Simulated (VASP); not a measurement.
# TiBr2 (P-3m1) in VASP: further runs, part 2 of 2

VASP 6.6.1.

**3. Single point, PBE**

Input file INCAR:

```
SYSTEM = TiBr2
ALGO = Normal
EDIFF = 1E-6
ENCUT = 450
GGA = PE
ISIF = 2
ISMEAR = 0
LASPH = .True.
LCHARG = .False.
LREAL = .False.
LWAVE = .False.
NELM = 60
PREC = Accurate
SIGMA = 0.02
```

Input file KPOINTS:

```
k-points
0
Gamma
  4 4 2
  0 0 0
```

Input file POSCAR:

```
TiBr2
1.0
    3.6290000000      0.0000000000      0.0000000000
   -1.8145000000      3.1428061903      0.0000000000
    0.0000000000      0.0000000000      6.4920000000
Br Ti
2 1
Direct
    0.6666666667      0.3333333333      0.7500000000
    0.3333333333      0.6666666667      0.2500000000
    0.0000000000      0.0000000000      0.0000000000
```

Potentials or basis: VASP PAW PBE potentials, release 64 (Br_GW, Ti_sv_GW).

Command:

```bash
cat potpaw_PBE.64/Br_GW/POTCAR potpaw_PBE.64/Ti_sv_GW/POTCAR > POTCAR
mpirun -np 1 vasp_std > vasp.out
```

OUTCAR:

```text
SYSTEM = TiBr2
   EDIFF = 1E-6
   ENCUT = 450
   GGA = PE
   ISIF = 2
   ISMEAR = 0
   LASPH = .True.
   LREAL = .False.
   NELM = 60
   PREC = Accurate

 ion  position               nearest neighbor table
   1  0.667  0.333  0.750-   3 2.65   3 2.65   3 2.65
   2  0.333  0.667  0.250-   3 2.65   3 2.65   3 2.65
   3  0.000  0.000  0.000-   1 2.65   2 2.65   2 2.65   1 2.65   1 2.65   2 2.65

  LATTYP: Found a hexagonal cell.
 ALAT       =     3.6290000000
 C/A-ratio  =     1.7889225682

  Lattice vectors:

 A1 = (   3.6290000000,   0.0000000000,   0.0000000000)
 A2 = (  -1.8145000000,   3.1428061903,   0.0000000000)
 A3 = (   0.0000000000,   0.0000000000,   6.4920000000)

Analysis of symmetry for initial positions (statically):
=====================================================================
 Subroutine PRICEL returns:
 Original cell was already a primitive cell.

 Routine SETGRP: Setting up the symmetry group for a
 hexagonal supercell.

 Subroutine GETGRP returns: Found 12 space group operations
 (whereof 12 operations were pure point group operations)
 out of a pool of 24 trial point group operations.

The static configuration has the point symmetry D_3d.

Analysis of symmetry for dynamics (positions and initial velocities):
=====================================================================
 Subroutine PRICEL returns:
 Original cell was already a primitive cell.

 Routine SETGRP: Setting up the symmetry group for a
 hexagonal supercell.

 Subroutine GETGRP returns: Found 12 space group operations
 (whereof 12 operations were pure point group operations)
 out of a pool of 24 trial point group operations.

The dynamic configuration has the point symmetry D_3d.

 Subroutine INISYM returns: Found 12 space group operations
 (whereof 12 operations are pure point group operations),
 and found     1 'primitive' translations

----------------------------------------------------------------------------------------

                                     Primitive cell

  volume of cell :      74.0428

  direct lattice vectors                    reciprocal lattice vectors
     3.629000000  0.000000000  0.000000000     0.275558005  0.159093488  0.000000000
    -1.814500000  3.142806190  0.000000000     0.000000000  0.318186977  0.000000000
     0.000000000  0.000000000  6.492000000     0.000000000  0.000000000  0.154035736

  length of vectors
     3.629000000  3.629000000  6.492000000     0.318186977  0.318186977  0.154035736

  position of ions in fractional coordinates (direct lattice)
     0.666666667  0.333333333  0.750000000
     0.333333333  0.666666667  0.250000000
     0.000000000  0.000000000  0.000000000

  ion indices of the primitive-cell ions
   primitive index   ion index
                 1           1
                 2           2
                 3           3

----------------------------------------------------------------------------------------

 KPOINTS: k-points

Automatic generation of k-mesh.
 Grid dimensions read from file:
 generate k-points for:    4    4    2

 Generating k-lattice:

  Cartesian coordinates                     Fractional coordinates (reciprocal lattice)
     0.068889501  0.039773372  0.000000000     0.250000000 -0.000000000  0.000000000
     0.000000000  0.079546744  0.000000000     0.000000000  0.250000000  0.000000000
     0.000000000  0.000000000  0.077017868     0.000000000  0.000000000  0.500000000

  Length of vectors
     0.079546744  0.079546744  0.077017868

  Shift w.r.t. Gamma in fractional coordinates (k-lattice)
     0.000000000  0.000000000  0.000000000

 Subroutine IBZKPT returns following result:
 ===========================================

 Found      8 irreducible k-points:

 Following reciprocal coordinates:
            Coordinates               Weight
  0.000000  0.000000  0.000000      1.000000
  0.250000  0.000000  0.000000      6.000000
  0.500000  0.000000  0.000000      3.000000
  0.250000  0.250000  0.000000      6.000000
  0.000000  0.000000  0.500000      1.000000
  0.250000  0.000000  0.500000      6.000000
  0.500000  0.000000  0.500000      3.000000
  0.250000  0.250000  0.500000      6.000000
   k-points           NKPTS =      8   k-points in BZ     NKDIM =      8   number of bands    NBANDS=     17
   number of dos      NEDOS =    301   number of ions     NIONS =      3
   total plane-waves  NPLWV =  37632
   dimension x,y,z NGX =    28 NGY =   28 NGZ =   48
   dimension x,y,z NGXF=    56 NGYF=   56 NGZF=   96
   ions per type =               2   1
   NGX,Y,Z   is equivalent  to a cutoff of  12.83, 12.83, 12.29 a.u.
   NGXF,Y,Z  is equivalent  to a cutoff of  25.65, 25.65, 24.58 a.u.
 SYSTEM =  TiBr2
   PREC   = accura    normal or accurate (medium, high low for compatibility)
   ISTART =      0    job   : 0-new  1-cont  2-samecut
   ICHARG =      2    charge: 1-file 2-atom 10-const
   ISPIN  =      1    spin polarized calculation?
   LNONCOLLINEAR =      F non collinear calculations
   LSORBIT =      F    spin-orbit coupling
   LASPH  =      T    aspherical Exc in radial PAW
   ENCUT  =  450.0 eV  33.07 Ry    5.75 a.u.   6.28  6.28 11.23*2*pi/ulx,y,z
   NELM   =     60;   NELMIN=  2; NELMDL= -5     # of ELM steps
   EDIFF  = 0.1E-05   stopping-criterion for ELM
   LREAL  =      F    real-space projection
   EDIFFG = 0.1E-04   stopping-criterion for IOM
   NSW    =      0    number of steps for IOM
   IBRION =     -1    ionic relax: 0-MD 1-quasi-New 2-CG
   NFREE  =      0    steps in history (QN), initial steepest desc. (CG)
   ISIF   =      2    stress and relaxation
   ISYM   =      2    0-nonsym 1-usesym 2-fastsym
   POTIM  = 0.5000    time-step for ionic-motion
   TEBEG  =    0.0;   TEEND  =   0.0 temperature during run
   PSTRESS=    0.0 pullay stress
   NELECT =      26.0000    total number of electrons
   NUPDOWN=      -1.0000    fix difference up-down
   EMIN   =  10.00;   EMAX   =-10.00  energy-range for DOS
   EFERMI =   0.00;   METHOD = LEGACY
   ISMEAR =     0;   SIGMA  =   0.02  broadening in eV -4-tet -1-fermi 0-gaus
   EFERMI_NEDOS =   21; number of points for ismear=-14 and -15
   IALGO  =     38    algorithm
   IMIX   =      4    mixing-type and parameters
     AMIX     =   0.40;   BMIX     =  1.00
     AMIX_MAG =   1.60;   BMIX_MAG =  1.00
  volume/ion in A,a.u.               =      24.68       166.56
  Fermi-wavevector in a.u.,A,eV,Ry     =   1.154972  2.182581 18.149643  1.333961
  Thomas-Fermi vector in A             =   2.291605
   LORBIT       =      0    0 simple, 1 ext, 2 COOP (PROOUT), +10 PAW based schemes
   GGA     = PE    functional components
   LHFCALC =     F    Hartree Fock is set to
   AEXX    =    0.0000 exact exchange contribution
   IVDW    =     0    specifies the selected vdW correction
   LEPSILON=     F    determine dielectric tensor
   LRPA    =     F    only Hartree local field effects (RPA)
 non-spin polarized calculation
 Gauss-broadening in eV      SIGMA  =   0.02
  energy-cutoff  :      450.00
  volume of cell :       74.04
 maximum number of plane-waves:      1619
 NGX is ok and might be reduce to    28
   NGX = 13   NGY = 13   NGZ = 23

 number of electron      26.0000000 magnetization

 Free energy of the ion-electron system (eV)
  ---------------------------------------------------
  ext. energy  EPLUGINS =         0.00000000
  ---------------------------------------------------
  free energy    TOTEN  =       -16.34017667 eV

  energy without entropy =      -16.33776412  energy(sigma->0) =      -16.33897040

 E-fermi :   5.2505     XC(G=0):  -9.2985

 val. band max:        5.1848409242   @ k =   0.2500   0.2500   0.5000
 cond. band min:       5.2591416304   @ k =   0.2500   0.2500   0.5000
 fundamental gap:      0.0743007063
 Fermi energy:         5.2504752548

 k-point     1 :       0.0000    0.0000    0.0000
  band No.  band energies     occupation
      1     -52.6375      2.00000
      2     -28.9380      2.00000
      3     -28.9022      2.00000
      4     -28.9022      2.00000
      5     -12.3425      2.00000
      6     -11.7254      2.00000
[... 9 lines left out ...]
     16       6.4820      0.00000
     17       6.4835      0.00000
[... 121 lines left out ...]
 k-point     8 :       0.2500    0.2500    0.5000
  band No.  band energies     occupation
      1     -52.6322      2.00000
      2     -28.9579      2.00000
      3     -28.9314      2.00000
      4     -28.9219      2.00000
      5     -11.5223      2.00000
      6     -11.5145      2.00000
[... 9 lines left out ...]
     16       6.5980      0.00000
     17       7.0554      0.00000

------------------------ aborting loop because EDIFF is reached ----------------------------------------

  FORCE on cell =-STRESS in cart. coord.  units (eV):
  Direction    XX          YY          ZZ          XY          YZ          ZX
  --------------------------------------------------------------------------------------
  -------------------------------------------------------------------------------------
  Total       -0.8653238     -0.8653238      0.2351914      0.0000000     -0.0000000      0.0000000
  in kB      -18.7243252    -18.7243252      5.0891942      0.0000000     -0.0000000      0.0000000
  external PRESSURE =     -10.7864854 kB  Pullay stress =       0.0000000 kB

 VOLUME and BASIS-vectors are now :
 -----------------------------------------------------------------------------
  energy-cutoff  :      450.00
  volume of cell :       74.04
      direct lattice vectors                 reciprocal lattice vectors
     3.629000000  0.000000000  0.000000000     0.275558005  0.159093488  0.000000000
    -1.814500000  3.142806190  0.000000000     0.000000000  0.318186977  0.000000000
     0.000000000  0.000000000  6.492000000     0.000000000  0.000000000  0.154035736

 POSITION                                       TOTAL-FORCE (eV/Angst)
 -----------------------------------------------------------------------------------
      1.81450      1.04760      4.86900         0.000000     -0.000000      0.107143
     -0.00000      2.09520      1.62300         0.000000      0.000000     -0.107143
      0.00000      0.00000      0.00000        -0.000000      0.000000      0.000000
 -----------------------------------------------------------------------------------
    total drift:                               -0.000000     -0.000000     -0.000000

  FREE ENERGIE OF THE ION-ELECTRON SYSTEM (eV)
  ---------------------------------------------------
  free  energy   TOTEN  =       -16.3401766684 eV

  energy  without entropy=      -16.3377641237  energy(sigma->0) =      -16.33897040
```

OSZICAR:

```text
N       E                     dE             d eps       ncg     rms          rms(c)
DAV:   1     0.267875998649E+03    0.26788E+03   -0.11591E+04   312   0.131E+03
DAV:   2     0.128338542515E+02   -0.25504E+03   -0.25105E+03   425   0.575E+02
DAV:   3    -0.178298029861E+02   -0.30664E+02   -0.30337E+02   421   0.175E+02
DAV:   4    -0.187814884469E+02   -0.95169E+00   -0.94054E+00   400   0.275E+01
DAV:   5    -0.188339593954E+02   -0.52471E-01   -0.51434E-01   456   0.702E+00    0.804E+00
DAV:   6    -0.165370705876E+02    0.22969E+01   -0.21166E+01   464   0.524E+01    0.368E+00
DAV:   7    -0.163644568038E+02    0.17261E+00   -0.17727E+00   464   0.213E+01    0.158E+00
DAV:   8    -0.163383912277E+02    0.26066E-01   -0.20315E-01   392   0.378E+00    0.466E-01
DAV:   9    -0.163399779396E+02   -0.15867E-02   -0.18067E-02   432   0.167E+00    0.176E-01
DAV:  10    -0.163400876021E+02   -0.10966E-03   -0.21784E-03   448   0.614E-01    0.519E-02
DAV:  11    -0.163401375238E+02   -0.49922E-04   -0.42720E-04   424   0.259E-01    0.220E-02
DAV:  12    -0.163401751591E+02   -0.37635E-04   -0.10403E-04   408   0.922E-02    0.876E-03
DAV:  13    -0.163401759662E+02   -0.80707E-06   -0.12151E-05   408   0.412E-02    0.307E-03
DAV:  14    -0.163401766684E+02   -0.70219E-06   -0.18342E-06   368   0.879E-03
   1 F= -.16340177E+02 E0= -.16338970E+02  d E =-.241254E-02
```

Run time: 29 s. Hardware: 1 thread of AMD EPYC, shared host; peak memory 0.16 GiB.

What came out:

| Property | Result |
| --- | --- |
| Free energy | -16.3402 eV |
| Pressure | -1.1 GPa |
| Largest force | 0.107 eV/Å |
| Band gap on the k mesh | none (metal or under the smearing width) |

Forces in eV/Å, atoms in the order of the input:
```
Br   0.000  0.000  0.107
Br   0.000  0.000 -0.107
Ti   0.000  0.000  0.000
```

Stress tensor (GPa, compression positive):
```
-1.87  0.00  0.00
 0.00 -1.87  0.00
 0.00  0.00  0.51
```

Caveat: the k mesh is coarse (spacing up to 0.50 Å⁻¹), so the values aren't converged; the cutoff is under 1.25 times the usual one of these potentials, so pressure, stress and relaxed cells hold a basis-set (Pulay) error; the cell's inner coordinates are idealised or old, which leaves forces on the atoms; this functional lacks dispersion, which binds the layers, so the pressure and a relaxed spacing across them are unreliable; semilocal functionals often make such compounds metallic where correlation or magnetic order opens a gap, which also shifts bond lengths.

**4. Single point, PBE**

Input file INCAR:

```
SYSTEM = TiBr2
PREC     = Accurate       ! precision mode
ENCUT    = 500            ! plane-wave cutoff, eV
EDIFF    = 1E-7           ! SCF threshold, eV
ISMEAR   = 0              ! smearing method
SIGMA    = 0.02           ! smearing width, eV
LREAL    = .False.        ! projectors in reciprocal space
LASPH    = .True.         ! aspherical terms in the spheres
NELM     = 60             ! most SCF steps
ALGO     = Normal         ! electronic algorithm
ISIF     = 2              ! what is computed and relaxed
LWAVE    = .False.        ! write WAVECAR
LCHARG   = .True.         ! write CHGCAR
GGA      = PE             ! functional
LELF     = .True.         ! ELF
LVHAR    = .True.
```

Input file KPOINTS:

```
regular mesh
0
Gamma
  4 4 2
  0 0 0
```

POSCAR is that of step 3.

Command:

```bash
cat potpaw_PBE.64/Br_GW/POTCAR potpaw_PBE.64/Ti_sv_GW/POTCAR > POTCAR
mpirun -np 1 vasp_std > vasp.out
```

Wall time 17 s (1 thread of Intel Xeon Platinum 8375C at 2.90GHz (Ice Lake), shared host); peak memory 0.19 GiB.

Results (log left out):

- Free energy: -16.3418 eV
- Pressure: -1.2 GPa
- Largest force: 0.107 eV/Å
- Band gap on the k mesh: none (metal or under the smearing width)

Forces in eV/Å, atoms in the order of the input:
```
Br   0.000  0.000  0.107
Br   0.000  0.000 -0.107
Ti   0.000  0.000  0.000
```

Stress tensor (GPa, compression positive):
```
-1.99  0.00  0.00
 0.00 -1.99  0.00
 0.00  0.00  0.39
```

Levels at points of the mesh, in eV from the Fermi level:
```csv
k point,band 10,band 11,band 12,band 13,band 14,band 15,band 16,band 17
"(0.00, 0.00, 0.00)",-3.87,-3.32,-3.32,-0.32,-0.17,-0.17,1.23,1.23
"(0.50, 0.00, 0.00)",-5.18,-4.66,-4.41,-0.99,0.78,0.95,1.62,1.81
"(0.00, 0.00, 0.50)",-4.41,-3.41,-3.41,-0.18,-0.18,-0.11,1.34,1.35
"(0.50, 0.00, 0.50)",-4.81,-4.64,-4.23,-1.04,0.77,0.94,1.44,2.00
```

Caveat: the k mesh is coarse (spacing up to 0.50 Å⁻¹), so the values aren't converged; the cell's inner coordinates are idealised or old, which leaves forces on the atoms; this functional lacks dispersion, which binds the layers, so the pressure and a relaxed spacing across them are unreliable; semilocal functionals often make such compounds metallic where correlation or magnetic order opens a gap, which also shifts bond lengths.

**5. The reference run**

An earlier run on the cell as given: functional PBE; potentials or basis VASP PAW PBE potentials, release 64 (Br, Ti_sv); cutoff 520 eV; k mesh 8 × 8 × 4; occupations fermi-dirac, width 0.05 eV; no spin polarisation.

- Pressure: -0.9 GPa
- Largest force: 0.101 eV/Å
- Band gap on the k mesh: none (metal or under the smearing width)

**6. Overview**

```tsv
potentials or basis	k mesh	cutoff (eV)	smearing	mesh quality	gap on the mesh (eV)	pressure (GPa)	largest force (eV/Å)
VASP PAW PBE potentials, release 64 (Br_GW, Ti_sv_GW)	4 × 4 × 2	450	gaussian 0.02 eV	coarse	none	-1.1	0.11
VASP PAW PBE potentials, release 64 (Br_GW, Ti_sv_GW)	4 × 4 × 2	500	gaussian 0.02 eV	coarse	none	-1.2	0.11
VASP PAW PBE potentials, release 64 (Br, Ti_sv)	8 × 8 × 4	520	fermi-dirac 0.05 eV	not flagged	none	-0.9	0.10
```

Alike in all rows: task single point; level PBE; no spin polarisation; cell as given.

Caveats: some runs use coarse meshes; the cell's inner coordinates are idealised or old, which leaves forces on the atoms; this functional lacks dispersion, which binds the layers, so the pressure and a relaxed spacing across them are unreliable; semilocal functionals often make such compounds metallic where correlation or magnetic order opens a gap, which also shifts bond lengths; the cutoff is under 1.25 times the usual one of these potentials, so pressure, stress and relaxed cells hold a basis-set (Pulay) error (some runs).

Total energies depend on the potentials used, so only differences within one code and one set of settings carry meaning.
